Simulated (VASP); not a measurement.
# Cs2ScAgBr6 (Fm-3m) in VASP: single point with PBEsol

Aim: the single point of Cs2ScAgBr6 with PBEsol.

All numbers are computed with VASP 6.6.1; they aren't measurements. Logs are shortened: lines on timing, memory, paths and dates and some standing lists are left out, and cuts for length are marked.

### 1 The cell of the first run

The structure is cubic, space group Fm-3m (No. 225). Conventional cell: a = 11.164 Å, b = 11.164 Å, c = 11.164 Å, α = 90.00°, β = 90.00°, γ = 90.00°. Within 5.2 Å of Cs (site symmetry -43m) lie 12 Br at 3.95 Å and 4 Sc at 4.83 Å and 4 Ag at 4.83 Å. Sc (site symmetry m-3m) has 6 Br at 2.68 Å within 3.5 Å. Within 3.8 Å of Ag (site symmetry m-3m) lie 6 Br at 2.90 Å. Br (site symmetry 4mm) has 1 Sc at 2.68 Å and 1 Ag at 2.90 Å within 3.5 Å.

### 2 Single point, PBEsol

Contents of INCAR:

```
PREC     = Accurate       # precision mode
ENCUT    = 520            # plane-wave cutoff, eV
EDIFF    = 1E-6           # SCF threshold, eV
ISMEAR   = 0              # smearing method
SIGMA    = 0.01           # smearing width, eV
LREAL    = F              # projectors in reciprocal space
LASPH    = T              # aspherical terms in the spheres
NELM     = 100            # most SCF steps
ALGO     = Normal         # electronic algorithm
ISIF     = 2              # what is computed and relaxed
LWAVE    = F              # write WAVECAR
LCHARG   = T              # write CHGCAR
GGA      = PS             # functional
LELF     = T              # ELF
LVHAR    = T            
NBANDS   = 52             # bands
```

Contents of KPOINTS:

```
Automatic mesh
0
Gamma
  3 3 3
```

Contents of POSCAR:

```
Cs2ScAgBr6
1.0
    0.0000000000      5.5820140000      5.5820140000
    5.5820140000      0.0000000000      5.5820140000
    5.5820140000      5.5820140000      0.0000000000
Cs Sc Ag Br
2 1 1 6
Direct
    0.7500000000      0.7500000000      0.7500000000
    0.2500000000      0.2500000000      0.2500000000
    0.0000000000      0.0000000000      0.0000000000
    0.5000000000      0.5000000000      0.5000000000
    0.7600540000      0.2399460000      0.2399460000
    0.2399460000      0.2399460000      0.7600540000
    0.2399460000      0.7600540000      0.7600540000
    0.2399460000      0.7600540000      0.2399460000
    0.7600540000      0.2399460000      0.7600540000
    0.7600540000      0.7600540000      0.2399460000
```

Potentials or basis: VASP PAW PBE potentials, release 64 (Cs_sv, Sc_sv, Ag, Br).

Launch:

```console
> cat potpaw_PBE.64/Cs_sv/POTCAR potpaw_PBE.64/Sc_sv/POTCAR potpaw_PBE.64/Ag/POTCAR potpaw_PBE.64/Br/POTCAR > POTCAR
> mpirun -np 1 vasp_std > vasp.out
```

OUTCAR:

```text
PREC = Accurate
   ENCUT = 520
   EDIFF = 1E-6
   ISMEAR = 0
   LREAL = F
   LASPH = T
   NELM = 100
   ISIF = 2
   GGA = PS

 ion  position               nearest neighbor table
   1  0.750  0.750  0.750-
   2  0.250  0.250  0.250-
   3  0.000  0.000  0.000-   5 2.68   6 2.68   7 2.68   8 2.68   9 2.68  10 2.68
   4  0.500  0.500  0.500-   5 2.90   6 2.90   7 2.90   8 2.90   9 2.90  10 2.90
   5  0.760  0.240  0.240-   3 2.68   4 2.90
   6  0.240  0.240  0.760-   3 2.68   4 2.90
   7  0.240  0.760  0.760-   3 2.68   4 2.90
   8  0.240  0.760  0.240-   3 2.68   4 2.90
   9  0.760  0.240  0.760-   3 2.68   4 2.90
  10  0.760  0.760  0.240-   3 2.68   4 2.90

  LATTYP: Found a face centered cubic cell.
 ALAT       =    11.1640280000

  Lattice vectors:

 A1 = (   0.0000000000,   5.5820140000,   5.5820140000)
 A2 = (   5.5820140000,   0.0000000000,   5.5820140000)
 A3 = (   5.5820140000,   5.5820140000,   0.0000000000)

Analysis of symmetry for initial positions (statically):
=====================================================================
 Subroutine PRICEL returns:
 Original cell was already a primitive cell.

 Routine SETGRP: Setting up the symmetry group for a
 face centered cubic supercell.

 Subroutine GETGRP returns: Found 48 space group operations
 (whereof 48 operations were pure point group operations)
 out of a pool of 48 trial point group operations.

The static configuration has the point symmetry O_h .

Analysis of symmetry for dynamics (positions and initial velocities):
=====================================================================
 Subroutine PRICEL returns:
 Original cell was already a primitive cell.

 Routine SETGRP: Setting up the symmetry group for a
 face centered cubic supercell.

 Subroutine GETGRP returns: Found 48 space group operations
 (whereof 48 operations were pure point group operations)
 out of a pool of 48 trial point group operations.

The dynamic configuration has the point symmetry O_h .

 Subroutine INISYM returns: Found 48 space group operations
 (whereof 48 operations are pure point group operations),
 and found     1 'primitive' translations

----------------------------------------------------------------------------------------

                                     Primitive cell

  volume of cell :     347.8586

  direct lattice vectors                    reciprocal lattice vectors
     0.000000000  5.582014000  5.582014000    -0.089573405  0.089573405  0.089573405
     5.582014000  0.000000000  5.582014000     0.089573405 -0.089573405  0.089573405
     5.582014000  5.582014000  0.000000000     0.089573405  0.089573405 -0.089573405

  length of vectors
     7.894159904  7.894159904  7.894159904     0.155145688  0.155145688  0.155145688

  position of ions in fractional coordinates (direct lattice)
     0.750000000  0.750000000  0.750000000
     0.250000000  0.250000000  0.250000000
     0.000000000  0.000000000  0.000000000
     0.500000000  0.500000000  0.500000000
     0.760054000  0.239946000  0.239946000
     0.239946000  0.239946000  0.760054000
     0.239946000  0.760054000  0.760054000
     0.239946000  0.760054000  0.239946000
     0.760054000  0.239946000  0.760054000
     0.760054000  0.760054000  0.239946000

  ion indices of the primitive-cell ions
   primitive index   ion index
                 1           1
                 2           2
                 3           3
                 4           4
                 5           5
                 6           6
                 7           7
                 8           8
                 9           9
                10          10

----------------------------------------------------------------------------------------

 KPOINTS: Automatic mesh

Automatic generation of k-mesh.
 Grid dimensions read from file:
 generate k-points for:    3    3    3

 Generating k-lattice:

  Cartesian coordinates                     Fractional coordinates (reciprocal lattice)
    -0.029857802  0.029857802  0.029857802     0.333333333  0.000000000  0.000000000
     0.029857802 -0.029857802  0.029857802     0.000000000  0.333333333  0.000000000
     0.029857802  0.029857802 -0.029857802     0.000000000  0.000000000  0.333333333

  Length of vectors
     0.051715229  0.051715229  0.051715229

  Shift w.r.t. Gamma in fractional coordinates (k-lattice)
     0.000000000  0.000000000  0.000000000

 Subroutine IBZKPT returns following result:
 ===========================================

 Found      4 irreducible k-points:

 Following reciprocal coordinates:
            Coordinates               Weight
  0.000000  0.000000  0.000000      1.000000
  0.333333  0.000000  0.000000      8.000000
  0.333333  0.333333  0.000000      6.000000
 -0.333333  0.333333  0.000000     12.000000
   k-points           NKPTS =      4   k-points in BZ     NKDIM =      4   number of bands    NBANDS=     52
   number of dos      NEDOS =    301   number of ions     NIONS =     10
   total plane-waves  NPLWV = 216000
   dimension x,y,z NGX =    60 NGY =   60 NGZ =   60
   dimension x,y,z NGXF=   120 NGYF=  120 NGZF=  120
   ions per type =               2   1   1   6
   NGX,Y,Z   is equivalent  to a cutoff of  12.64, 12.64, 12.64 a.u.
   NGXF,Y,Z  is equivalent  to a cutoff of  25.27, 25.27, 25.27 a.u.
 SYSTEM =  unknown system
   PREC   = accura    normal or accurate (medium, high low for compatibility)
   ISTART =      0    job   : 0-new  1-cont  2-samecut
   ICHARG =      2    charge: 1-file 2-atom 10-const
   ISPIN  =      1    spin polarized calculation?
   LNONCOLLINEAR =      F non collinear calculations
   LSORBIT =      F    spin-orbit coupling
   LASPH  =      T    aspherical Exc in radial PAW
   ENCUT  =  520.0 eV  38.22 Ry    6.18 a.u.  14.68 14.68 14.68*2*pi/ulx,y,z
   NELM   =    100;   NELMIN=  2; NELMDL= -5     # of ELM steps
   EDIFF  = 0.1E-05   stopping-criterion for ELM
   LREAL  =      F    real-space projection
   EDIFFG = 0.1E-04   stopping-criterion for IOM
   NSW    =      0    number of steps for IOM
   IBRION =     -1    ionic relax: 0-MD 1-quasi-New 2-CG
   NFREE  =      0    steps in history (QN), initial steepest desc. (CG)
   ISIF   =      2    stress and relaxation
   ISYM   =      2    0-nonsym 1-usesym 2-fastsym
   POTIM  = 0.5000    time-step for ionic-motion
   TEBEG  =    0.0;   TEEND  =   0.0 temperature during run
   PSTRESS=    0.0 pullay stress
   NELECT =      82.0000    total number of electrons
   NUPDOWN=      -1.0000    fix difference up-down
   EMIN   =  10.00;   EMAX   =-10.00  energy-range for DOS
   EFERMI =   0.00;   METHOD = LEGACY
   ISMEAR =     0;   SIGMA  =   0.01  broadening in eV -4-tet -1-fermi 0-gaus
   EFERMI_NEDOS =   21; number of points for ismear=-14 and -15
   IALGO  =     38    algorithm
   IMIX   =      4    mixing-type and parameters
     AMIX     =   0.40;   BMIX     =  1.00
     AMIX_MAG =   1.60;   BMIX_MAG =  1.00
  volume/ion in A,a.u.               =      34.79       234.75
  Fermi-wavevector in a.u.,A,eV,Ry     =   1.011297  1.911073 13.914960  1.022721
  Thomas-Fermi vector in A             =   2.144338
   LORBIT       =      0    0 simple, 1 ext, 2 COOP (PROOUT), +10 PAW based schemes
   GGA     = PS    functional components
   LHFCALC =     F    Hartree Fock is set to
   AEXX    =    0.0000 exact exchange contribution
   IVDW    =     0    specifies the selected vdW correction
   LEPSILON=     F    determine dielectric tensor
   LRPA    =     F    only Hartree local field effects (RPA)
 non-spin polarized calculation
 Gauss-broadening in eV      SIGMA  =   0.01
  energy-cutoff  :      520.00
  volume of cell :      347.86
 maximum number of plane-waves:      9378
   NGX = 29   NGY = 29   NGZ = 29

 number of electron      82.0000003 magnetization

 Free energy of the ion-electron system (eV)
  ---------------------------------------------------
  ext. energy  EPLUGINS =         0.00000000
  ---------------------------------------------------
  free energy    TOTEN  =       -37.85021018 eV

  energy without entropy =      -37.85021018  energy(sigma->0) =      -37.85021018

 E-fermi :  -0.0196     XC(G=0):  -8.3055

 val. band max:       -0.0906997165   @ k =   0.3333   0.0000   0.0000
 cond. band min:       2.8578685170   @ k =   0.3333   0.3333   0.0000
 fundamental gap:      2.9485682335
 Fermi energy:        -0.0196326925

 k-point     1 :       0.0000    0.0000    0.0000
  band No.  band energies     occupation
      1     -49.0009      2.00000
      2     -27.6849      2.00000
      3     -27.6849      2.00000
      4     -27.6849      2.00000
      5     -19.8201      2.00000
      6     -19.8128      2.00000
[... 44 lines left out ...]
     51       5.4548      0.00000
     52       5.4548      0.00000

 k-point     2 :       0.3333    0.0000    0.0000
  band No.  band energies     occupation
      1     -49.0009      2.00000
      2     -27.6849      2.00000
      3     -27.6849      2.00000
      4     -27.6849      2.00000
      5     -19.8180      2.00000
      6     -19.8144      2.00000
[... 44 lines left out ...]
     51       5.9613      0.00000
     52       6.4032      0.00000

 k-point     3 :       0.3333    0.3333    0.0000
  band No.  band energies     occupation
      1     -49.0009      2.00000
      2     -27.6849      2.00000
      3     -27.6849      2.00000
      4     -27.6849      2.00000
      5     -19.8179      2.00000
      6     -19.8143      2.00000
[... 44 lines left out ...]
     51       6.4610      0.00000
     52       6.4641      0.00000

 k-point     4 :      -0.3333    0.3333    0.0000
  band No.  band energies     occupation
      1     -49.0009      2.00000
      2     -27.6849      2.00000
      3     -27.6849      2.00000
      4     -27.6849      2.00000
      5     -19.8160      2.00000
      6     -19.8160      2.00000
[... 44 lines left out ...]
     51       6.8490      0.00000
     52       6.9244      0.00000

------------------------ aborting loop because EDIFF is reached ----------------------------------------

  FORCE on cell =-STRESS in cart. coord.  units (eV):
  Direction    XX          YY          ZZ          XY          YZ          ZX
  --------------------------------------------------------------------------------------
  -------------------------------------------------------------------------------------
  Total       -4.0712615     -4.0712615     -4.0712615      0.0000000     -0.0000000     -0.0000000
  in kB      -18.7515349    -18.7515349    -18.7515349      0.0000000     -0.0000000     -0.0000000
  external PRESSURE =     -18.7515349 kB  Pullay stress =       0.0000000 kB

 VOLUME and BASIS-vectors are now :
 -----------------------------------------------------------------------------
  energy-cutoff  :      520.00
  volume of cell :      347.86
      direct lattice vectors                 reciprocal lattice vectors
     0.000000000  5.582014000  5.582014000    -0.089573405  0.089573405  0.089573405
     5.582014000  0.000000000  5.582014000     0.089573405 -0.089573405  0.089573405
     5.582014000  5.582014000  0.000000000     0.089573405  0.089573405 -0.089573405

 POSITION                                       TOTAL-FORCE (eV/Angst)
 -----------------------------------------------------------------------------------
      8.37302      8.37302      8.37302        -0.000000     -0.000000     -0.000000
      2.79101      2.79101      2.79101        -0.000000     -0.000000     -0.000000
      0.00000      0.00000      0.00000         0.000000      0.000000      0.000000
      5.58201      5.58201      5.58201         0.000000     -0.000000     -0.000000
      2.67876      5.58201      5.58201        -0.006305      0.000000      0.000000
      5.58201      5.58201      2.67876         0.000000      0.000000     -0.006305
      8.48526      5.58201      5.58201         0.006305      0.000000      0.000000
      5.58201      2.67876      5.58201         0.000000     -0.006305      0.000000
      5.58201      8.48526      5.58201         0.000000      0.006305      0.000000
      5.58201      5.58201      8.48526         0.000000      0.000000      0.006305
 -----------------------------------------------------------------------------------
    total drift:                                0.000000      0.000000      0.000000

  FREE ENERGIE OF THE ION-ELECTRON SYSTEM (eV)
  ---------------------------------------------------
  free  energy   TOTEN  =       -37.8502101785 eV

  energy  without entropy=      -37.8502101785  energy(sigma->0) =      -37.85021018
```

It took 3.6 min on 1 thread of Intel Xeon Platinum 8259CL at 2.50GHz (Skylake/Cascade Lake), shared host; peak memory 0.54 GiB.

Results:

- Free energy: -37.8502 eV
- Pressure: -1.9 GPa
- Largest force: 0.006 eV/Å
- Band gap on the k mesh: 2.95 eV (least direct gap 2.96 eV)

Forces on the atoms (eV/Å):
```
Cs   0.000  0.000  0.000
Cs   0.000  0.000  0.000
Sc   0.000  0.000  0.000
Ag   0.000  0.000  0.000
Br  -0.006  0.000  0.000
Br   0.000  0.000 -0.006
Br   0.006  0.000  0.000
Br   0.000 -0.006  0.000
Br   0.000  0.006  0.000
Br   0.000  0.000  0.006
```

Caveat: the PAW data sets were made with another functional, which shifts forces and pressure a little; spin-orbit coupling is left out, which moves the levels of the heavy elements; an odd mesh through Γ misses points on the zone boundary, where band edges can lie.
